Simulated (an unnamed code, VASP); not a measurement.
# Cross-check of BN between VASP and the unnamed code, part 2 of 2

Aim: how closely do two programs agree when they are given the same cell, functional and k mesh? The structure shown comes from an earlier run, which isn't shown and may have moved the atoms alone.

VASP 6.6.1 and the unnamed code.

So far: Starting point; the unnamed code: elastic constants, LDA.

## (3) VASP: elastic constants, LDA

Level of this step: LDA; plane waves and PAW (B, N) (VASP).

The same cell, functional (in two slightly different forms) and mesh now go to VASP, with its own data sets.

Lines of VASP's logs that name or quote its potential files are left out.

INCAR reads:

```
SYSTEM = BN
PREC = Accurate
ENCUT = 600
EDIFF = 1E-08
NELM = 120
ISMEAR = 0
SIGMA = 0.01
LREAL = .FALSE.
ALGO = Normal
GGA = CA
NBANDS = 14
LORBIT = 11
LWAVE = .FALSE.
LCHARG = .FALSE.
ISIF = 3
IBRION = 6
NFREE = 2
POTIM = 0.015
NSW = 1
LASPH = .TRUE.
GGA_COMPAT = .FALSE.
EFERMI = MIDGAP
KPAR = 2
```

POSCAR reads:

```
BN
1.0
    2.4891452804      0.0000000001      0.0000000000
   -1.2445726403      2.1556630464      0.0000000000
    0.0000000000      0.0000000000      6.4880434113
B N
2 2
Direct
    0.3333333333      0.6666666667      0.2500000000
    0.6666666667      0.3333333333      0.7500000000
    0.3333333333      0.6666666667      0.7500000000
    0.6666666667      0.3333333333      0.2500000000
```

KPOINTS reads:

```
Automatic mesh
0
Gamma
9 9 4
0 0 0
```

Potentials, in the order of the species: B and N (LDA family, release 64).

The run is started by

```sh
$ mpirun -np 2 vasp_std
```

Log:

```text
[banner, memory and clock lines left out]
running    2 mpi-ranks, on    1 nodes
 distrk:  each k-point on    1 cores,    2 groups
 distr:  one band on    1 cores,    1 groups

 POSCAR found type information on POSCAR B N
 POSCAR found :  2 types and       4 ions
 LDA part: xc-table for (Slater(with rela. corr.)+CA(PZ))
 , standard interpolation
 POSCAR, INCAR and KPOINTS ok, starting setup
 FFT: planning ... GRIDC
 FFT: planning ... GRID_SOFT
 FFT: planning ... GRID
 WAVECAR not read
 entering main loop
       N       E                     dE             d eps       ncg     rms          rms(c)
DAV:   1     0.588617266909E+02    0.58862E+02   -0.91199E+03  1008   0.120E+03
DAV:   2    -0.387701995321E+02   -0.97632E+02   -0.88746E+02  1392   0.245E+02
DAV:   3    -0.426194169450E+02   -0.38492E+01   -0.38293E+01  1332   0.489E+01
DAV:   4    -0.426478469540E+02   -0.28430E-01   -0.28419E-01  1164   0.476E+00
DAV:   5    -0.426481718317E+02   -0.32488E-03   -0.32474E-03  1356   0.477E-01    0.112E+01
DAV:   6    -0.390764330036E+02    0.35717E+01   -0.70407E+00  1158   0.208E+01    0.487E+00
DAV:   7    -0.387066445784E+02    0.36979E+00   -0.47732E-01  1266   0.537E+00    0.296E+00
DAV:   8    -0.385896769248E+02    0.11697E+00   -0.30414E-01  1200   0.391E+00    0.426E-01
DAV:   9    -0.385852968656E+02    0.43801E-02   -0.15101E-02  1164   0.990E-01    0.182E-01
DAV:  10    -0.385852749317E+02    0.21934E-04   -0.71080E-04  1206   0.215E-01    0.246E-02
DAV:  11    -0.385852881078E+02   -0.13176E-04   -0.29389E-05  1182   0.472E-02    0.181E-02
DAV:  12    -0.385852875498E+02    0.55805E-06   -0.70291E-06  1152   0.206E-02    0.118E-03
DAV:  13    -0.385852875385E+02    0.11325E-07   -0.34598E-07  1266   0.440E-03    0.483E-04
DAV:  14    -0.385852875438E+02   -0.53162E-08   -0.31527E-09   888   0.492E-04
   1 F= -.38585288E+02 E0= -.38585288E+02  d E =0.000000E+00
[... from here on, the cycles between the ionic steps are left out ...]
   2 F= -.38564116E+02 E0= -.38564116E+02  d E =0.000000E+00
   3 F= -.38559512E+02 E0= -.38559512E+02  d E =0.000000E+00
  12 F= -.38585168E+02 E0= -.38585168E+02  d E =0.000000E+00
  13 F= -.38585168E+02 E0= -.38585168E+02  d E =0.000000E+00
  14 F= -.38580463E+02 E0= -.38580463E+02  d E =0.000000E+00
  15 F= -.38580463E+02 E0= -.38580463E+02  d E =0.000000E+00
  16 F= -.38583739E+02 E0= -.38583739E+02  d E =0.000000E+00
  17 F= -.38583739E+02 E0= -.38583739E+02  d E =0.000000E+00
  18 F= -.38580455E+02 E0= -.38580455E+02  d E =0.000000E+00
  19 F= -.38580455E+02 E0= -.38580455E+02  d E =0.000000E+00
  20 F= -.38583716E+02 E0= -.38583716E+02  d E =0.000000E+00
 Finite differences progress:
  Degree of freedom:  10/ 10
  Displacement:        1/  2
  Total:              19/ 20
 bond charge predicted
       N       E                     dE             d eps       ncg     rms          rms(c)
DAV:   1    -0.385864655222E+02   -0.27490E-02   -0.33056E+00  1204   0.140E+01    0.272E-01
DAV:   2    -0.385844492851E+02    0.20162E-02   -0.15222E-02  1546   0.123E+00    0.157E-01
DAV:   3    -0.385836840669E+02    0.76522E-03   -0.19419E-03  1510   0.447E-01    0.381E-02
DAV:   4    -0.385837161810E+02   -0.32114E-04   -0.38461E-04  1288   0.143E-01    0.107E-02
DAV:   5    -0.385837164426E+02   -0.26156E-06   -0.24598E-06  1576   0.139E-02    0.469E-03
DAV:   6    -0.385837164647E+02   -0.22148E-07   -0.42759E-07  1426   0.620E-03    0.506E-04
DAV:   7    -0.385837164678E+02   -0.30777E-08   -0.36078E-08  1324   0.162E-03
  21 F= -.38583716E+02 E0= -.38583716E+02  d E =0.000000E+00
 Finite differences progress:
  Degree of freedom:  10/ 10
  Displacement:        2/  2
  Total:              20/ 20
```

Parts of OUTCAR (step 3):

```text
ion  position               nearest neighbor table
   1  0.333  0.667  0.250-   4 1.44   4 1.44   4 1.44
   2  0.667  0.333  0.750-   3 1.44   3 1.44   3 1.44
   3  0.333  0.667  0.750-   2 1.44   2 1.44   2 1.44
   4  0.667  0.333  0.250-   1 1.44   1 1.44   1 1.44

  LATTYP: Found a hexagonal cell.
 ALAT       =     2.4891452804
 C/A-ratio  =     2.6065346456

 Subroutine GETGRP returns: Found 24 space group operations
 (whereof 12 operations were pure point group operations)

The static configuration has the point symmetry D_3d.
 The point group associated with its full space group is D_6h.

 Found     36 irreducible k-points:

   k-points           NKPTS =     36   k-points in BZ     NKDIM =     36   number of bands    NBANDS=     14

   dimension x,y,z NGX =    20 NGY =   20 NGZ =   54
   dimension x,y,z NGXF=    40 NGYF=   40 NGZF=  108

   ENCUT  =  600.0 eV  44.10 Ry    6.64 a.u.   4.97  4.97 12.96*2*pi/ulx,y,z

   NELECT =      16.0000    total number of electrons

 k-points in reciprocal lattice and weights: Automatic mesh
   0.00000000  0.00000000  0.00000000       0.003
   0.11111111  0.00000000  0.00000000       0.019
   0.22222222  0.00000000  0.00000000       0.019
   0.33333333  0.00000000  0.00000000       0.019
   0.44444444  0.00000000  0.00000000       0.019
   0.11111111  0.11111111  0.00000000       0.019
   0.22222222  0.11111111  0.00000000       0.037
   0.33333333  0.11111111  0.00000000       0.037
   0.44444444  0.11111111  0.00000000       0.019
[...]
0.33333333  0.22222222  0.50000000       0.037
   0.33333333  0.33333333  0.50000000       0.006

 average (electrostatic) potential at core
       1 -33.8685       2 -33.8689       3 -64.4604       4 -64.4605

 E-fermi :   4.5212

 k-point     1 :       0.0000    0.0000    0.0000
  band No.  band energies     occupation
    ...
      4      -1.6515      2.00000
      5       1.0979      2.00000
      6       1.0979      2.00000
      7       1.1440      2.00000
      8       1.1440      2.00000
      9       7.5158      0.00000
     10      12.8058      0.00000
     11      13.9861      0.00000
     12      13.9861      0.00000
     13      14.1364      0.00000
    ...

 k-point     2 :       0.1111    0.0000    0.0000
  band No.  band energies     occupation
    ...
      4      -1.3508      2.00000
      5       0.1476      2.00000
      6       0.1913      2.00000
      7       0.6428      2.00000
      8       0.6973      2.00000
      9       7.9370      0.00000
     10      12.6157      0.00000
     11      13.7449      0.00000
     12      14.0439      0.00000
     13      14.5914      0.00000
    ...

 k-point     3 :       0.2222    0.0000    0.0000
  band No.  band energies     occupation
    ...
      4      -2.0493      2.00000
      5      -1.9794      2.00000
      6      -0.4840      2.00000
      7      -0.3199      2.00000
      8      -0.2526      2.00000
      9       9.0035      0.00000
     10      11.6827      0.00000
     11      12.3395      0.00000
     12      13.2298      0.00000
     13      13.9644      0.00000
    ...

  Total        0.1019972      0.1019972     -0.0520466     -0.0000000      0.0000000      0.0000000
  in kB        4.6941188      4.6941188     -2.3952914     -0.0000000      0.0000000      0.0000000
  external PRESSURE =       2.3309821 kB  Pullay stress =       0.0000000 kB

  energy-cutoff  :      600.00
  volume of cell :       34.81
      direct lattice vectors                 reciprocal lattice vectors
     2.489145280  0.000000000  0.000000000     0.401744329  0.231947196  0.000000000
    -1.244572640  2.155663046  0.000000000    -0.000000000  0.463894393  0.000000000
     0.000000000  0.000000000  6.488043411     0.000000000  0.000000000  0.154129672

 POSITION                                       TOTAL-FORCE (eV/Angst)
 -----------------------------------------------------------------------------------
     -0.00000      1.43711      1.62201        -0.000000     -0.000000      0.013613
      1.24457      0.71855      4.86603         0.000000     -0.000000     -0.203522
     -0.00000      1.43711      4.85103         0.000000      0.000000      0.209460
      1.24457      0.71855      1.62201        -0.000000      0.000000     -0.019551
 -----------------------------------------------------------------------------------
    total drift:                                0.000000      0.000000      0.000195

  FREE ENERGIE OF THE ION-ELECTRON SYSTEM (eV)
  ---------------------------------------------------
  free  energy   TOTEN  =       -38.5837164678 eV

  energy  without entropy=      -38.5837164678  energy(sigma->0) =      -38.58371647

  SYMMETRIZED ELASTIC MODULI (kBar)
 Direction    XX          YY          ZZ          XY          YZ          ZX
 --------------------------------------------------------------------------------
 XX        9598.7376   1775.9944     16.3374     -0.0000      0.0000      0.0000
 YY        1775.9944   9598.7376     16.3374     -0.0000      0.0000      0.0000
 ZZ          16.3374     16.3374    273.6815     -0.0000      0.0000      0.0000
 XY          -0.0000     -0.0000     -0.0000   3911.3716     -0.0000      0.0000
 YZ           0.0000     -0.0000      0.0000     -0.0000     49.0449     -0.0000
 ZX           0.0000     -0.0000     -0.0000      0.0000     -0.0000     49.0450
 --------------------------------------------------------------------------------

 Eigenvectors and eigenvalues of the dynamical matrix
 ----------------------------------------------------

   1 f  =   41.452812 THz   260.455700 2PiTHz 1382.716974 cm-1   171.434978 meV
             X         Y         Z           dx          dy          dz
     -0.000000  1.437109  1.622011     0.529615   -0.040753   -0.000000
      1.244573  0.718554  4.866033     0.529615   -0.040753   -0.000000
     -0.000000  1.437109  4.866033    -0.465365    0.035809    0.000000
      1.244573  0.718554  1.622011    -0.465365    0.035809   -0.000000

   2 f  =   41.452812 THz   260.455700 2PiTHz 1382.716974 cm-1   171.434978 meV
             X         Y         Z           dx          dy          dz
     -0.000000  1.437109  1.622011    -0.040753   -0.529615   -0.000000
      1.244573  0.718554  4.866033    -0.040753   -0.529615    0.000000
     -0.000000  1.437109  4.866033     0.035809    0.465365   -0.000000
      1.244573  0.718554  1.622011     0.035809    0.465365    0.000000

   3 f  =   41.451595 THz   260.448052 2PiTHz 1382.676375 cm-1   171.429945 meV
             X         Y         Z           dx          dy          dz
     -0.000000  1.437109  1.622011     0.529308   -0.040729    0.000000
      1.244573  0.718554  4.866033    -0.529308    0.040729   -0.000000
     -0.000000  1.437109  4.866033     0.465714   -0.035836    0.000000
      1.244573  0.718554  1.622011    -0.465714    0.035836    0.000000

   4 f  =   41.451595 THz   260.448052 2PiTHz 1382.676375 cm-1   171.429945 meV
             X         Y         Z           dx          dy          dz
     -0.000000  1.437109  1.622011    -0.040729   -0.529308   -0.000000
      1.244573  0.718554  4.866033     0.040729    0.529308    0.000000
     -0.000000  1.437109  4.866033    -0.035836   -0.465714   -0.000000
      1.244573  0.718554  1.622011     0.035836    0.465714    0.000000

   5 f  =   24.310647 THz   152.748298 2PiTHz  810.915888 cm-1   100.540711 meV
             X         Y         Z           dx          dy          dz
     -0.000000  1.437109  1.622011    -0.000000   -0.000000    0.529228
      1.244573  0.718554  4.866033     0.000000    0.000000   -0.529228
     -0.000000  1.437109  4.866033     0.000000    0.000000    0.468954
      1.244573  0.718554  1.622011    -0.000000   -0.000000   -0.468954

   6 f  =   22.518858 THz   141.490159 2PiTHz  751.148254 cm-1    93.130472 meV
             X         Y         Z           dx          dy          dz
     -0.000000  1.437109  1.622011    -0.000000    0.000000   -0.531146
      1.244573  0.718554  4.866033     0.000000   -0.000000   -0.531146
     -0.000000  1.437109  4.866033     0.000000   -0.000000    0.466781
      1.244573  0.718554  1.622011    -0.000000    0.000000    0.466781

   7 f  =    3.427010 THz    21.532542 2PiTHz  114.312764 cm-1    14.172970 meV
             X         Y         Z           dx          dy          dz
     -0.000000  1.437109  1.622011    -0.000000    0.000000   -0.468954
      1.244573  0.718554  4.866033     0.000000   -0.000000    0.468954
     -0.000000  1.437109  4.866033     0.000000   -0.000000    0.529228
      1.244573  0.718554  1.622011    -0.000000    0.000000   -0.529228

   8 f  =    1.497039 THz     9.406173 2PiTHz   49.935843 cm-1     6.191253 meV
             X         Y         Z           dx          dy          dz
     -0.000000  1.437109  1.622011     0.465729   -0.035644    0.000000
      1.244573  0.718554  4.866033    -0.465729    0.035644    0.000000
     -0.000000  1.437109  4.866033    -0.529325    0.040511    0.000000
      1.244573  0.718554  1.622011     0.529325   -0.040511    0.000000

   9 f  =    1.497039 THz     9.406173 2PiTHz   49.935843 cm-1     6.191253 meV
             X         Y         Z           dx          dy          dz
     -0.000000  1.437109  1.622011     0.035644    0.465729   -0.000000
      1.244573  0.718554  4.866033    -0.035644   -0.465729   -0.000000
     -0.000000  1.437109  4.866033    -0.040511   -0.529325   -0.000000
      1.244573  0.718554  1.622011     0.040511    0.529325   -0.000000

  10 f/i=    0.000919 THz     0.005774 2PiTHz    0.030655 cm-1     0.003801 meV
             X         Y         Z           dx          dy          dz
     -0.000000  1.437109  1.622011    -0.465173    0.038231   -0.000000
      1.244573  0.718554  4.866033    -0.465173    0.038231   -0.000000
     -0.000000  1.437109  4.866033    -0.529396    0.043510   -0.000000
      1.244573  0.718554  1.622011    -0.529396    0.043510   -0.000000

  11 f/i=    0.000919 THz     0.005774 2PiTHz    0.030655 cm-1     0.003801 meV
             X         Y         Z           dx          dy          dz
     -0.000000  1.437109  1.622011    -0.038231   -0.465173    0.000000
      1.244573  0.718554  4.866033    -0.038231   -0.465173    0.000000
     -0.000000  1.437109  4.866033    -0.043510   -0.529396    0.000000
      1.244573  0.718554  1.622011    -0.043510   -0.529396    0.000000

  12 f/i=    0.001180 THz     0.007411 2PiTHz    0.039345 cm-1     0.004878 meV
             X         Y         Z           dx          dy          dz
     -0.000000  1.437109  1.622011     0.000000   -0.000000   -0.466781
      1.244573  0.718554  4.866033     0.000000   -0.000000   -0.466781
     -0.000000  1.437109  4.866033     0.000000   -0.000000   -0.531146
      1.244573  0.718554  1.622011     0.000000   -0.000000   -0.531146

 ELASTIC MODULI CONTR FROM IONIC RELAXATION (kBar)
 Direction    XX          YY          ZZ          XY          YZ          ZX
 --------------------------------------------------------------------------------
 XX        -415.2141    415.2141     -0.0000      0.0000      0.0000     -0.0000
 YY         415.2141   -415.2141      0.0000      0.0000     -0.0000      0.0000
 ZZ          -0.0000      0.0000     -0.0000      0.0000     -0.0000      0.0000
 XY           0.0000      0.0000      0.0000   -415.2141      0.0000     -0.0000
 YZ           0.0000     -0.0000     -0.0000      0.0000     -0.0000      0.0000
 ZX          -0.0000      0.0000      0.0000     -0.0000      0.0000     -0.0000
 --------------------------------------------------------------------------------

 TOTAL ELASTIC MODULI (kBar)
 Direction    XX          YY          ZZ          XY          YZ          ZX
 --------------------------------------------------------------------------------
 XX        9183.5235   2191.2085     16.3374     -0.0000      0.0000      0.0000
 YY        2191.2085   9183.5235     16.3374     -0.0000     -0.0000      0.0000
 ZZ          16.3374     16.3374    273.6815     -0.0000     -0.0000      0.0000
 XY          -0.0000     -0.0000     -0.0000   3496.1575     -0.0000      0.0000
 YZ           0.0000     -0.0000     -0.0000     -0.0000     49.0449     -0.0000
 ZX           0.0000     -0.0000     -0.0000      0.0000     -0.0000     49.0450
 --------------------------------------------------------------------------------

 total charge
# of ion       s       p       d       tot
------------------------------------------
    1        0.748   1.462   0.000   2.209
    2        0.748   1.462   0.000   2.209
    3        1.214   2.779   0.000   3.993
    4        1.214   2.779   0.000   3.993
--------------------------------------------------
tot          3.924   8.482   0.000  12.405

[... 2 further parts left out ...]
```

The last energy, forces, stress and levels in OUTCAR belong to the last displaced cell, not to the cell of POSCAR.

Levels, forces or a CONTCAR printed for this step are those of its last displaced cell, not of the structure at rest.

## (4) Comparison

Known differences besides the potentials themselves: the two LDA forms differ slightly; fixed occupations in the unnamed code, narrow Gaussian smearing in VASP; the cutoff is 1197.3 eV in the unnamed code and 600 eV in VASP; VASP's log shows a relativistic correction to its local exchange, the unnamed code's none; VASP takes each elastic constant from one size of strain, the unnamed code from those that its log lists. Total energies have different zeros and are not compared.

Compared:

```
 quantity  unnamed  VASP  difference
C11 (GPa)   917.3  918.4     -0.12 %
C22 (GPa)   917.3  918.4     -0.12 %
C33 (GPa)    28.3   27.4     +3.46 %
C12 (GPa)   214.0  219.1     -2.35 %
C13 (GPa)     2.4    1.6    +49.52 %
C23 (GPa)     2.4    1.6    +49.52 %
C44 (GPa)     5.5    4.9    +12.52 %
C55 (GPa)     5.5    4.9    +12.52 %
C66 (GPa)   351.6  349.6     +0.58 %
```

## (5) Outcome

- difference in C13 (elastic constants, LDA): 50 %

In words: The difference in C13 is 50 % (elastic constants, LDA), beyond the 5 % picked in this series as the mark of a large difference. Such differences can come from data sets, numerical settings and the points named under the comparisons, not from the functional's error against experiment.

[Lines on the potential files, build, host, timing and source positions are cut from VASP's logs without a mark.]

[Logs are printed without paths, hosts, clocks, repeated set-up lines and the standing remarks that a program may print on its own settings, such as how far it seeks lower states.]

[Hosts, paths, dates, database ids (printed as entryN), source tags and the programs' standing remarks are cut or masked in the printed files.]

[VASP runs that did not converge can be left out without a line of their own.]
